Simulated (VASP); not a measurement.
**Li: single point with r2SCAN**

Crystal: Li.

```xyz
1
Lattice="-1.7197 1.7197 1.7197 1.7197 -1.7197 1.7197 1.7197 1.7197 -1.7197" Properties=species:S:1:pos:R:3 pbc="T T T"
Li    0.0000    0.0000    0.0000
```

```json
{
 "Program": "VASP 6.6.1",
 "Task": "single point",
 "Functional": "r2SCAN",
 "Potentials or basis": "VASP PAW PBE potentials, release 64 (Li_sv)",
 "Cutoff": "520 eV",
 "k mesh": "8 × 8 × 8",
 "Occupations": "gaussian, width 0.1 eV",
 "Spin": "no spin polarisation",
 "Dipole correction": "no",
 "Further INCAR settings": "ALGO = Normal; EDIFF = 1e-06; NBANDS = 8"
}
```

| Quantity | Value |
| --- | --- |
| Band gap on the k mesh | none (metal or under the smearing width) |

Levels at points of the mesh, in eV from the Fermi level:
| k point | band 1 | band 2 | band 3 | band 4 |
| --- | --- | --- | --- | --- |
| (0.00, 0.00, 0.00) | -48.11 | -3.92 | 16.22 | 16.22 |
| (0.50, 0.00, 0.00) | -48.09 | 0.23 | 3.44 | 11.40 |
| (0.50, 0.50, 0.50) | -48.08 | 6.02 | 6.02 | 6.02 |

It took 23 s on 1 thread of AMD EPYC 7R13 Processor (Zen 3) (shared host), peak memory 0.1 GiB.
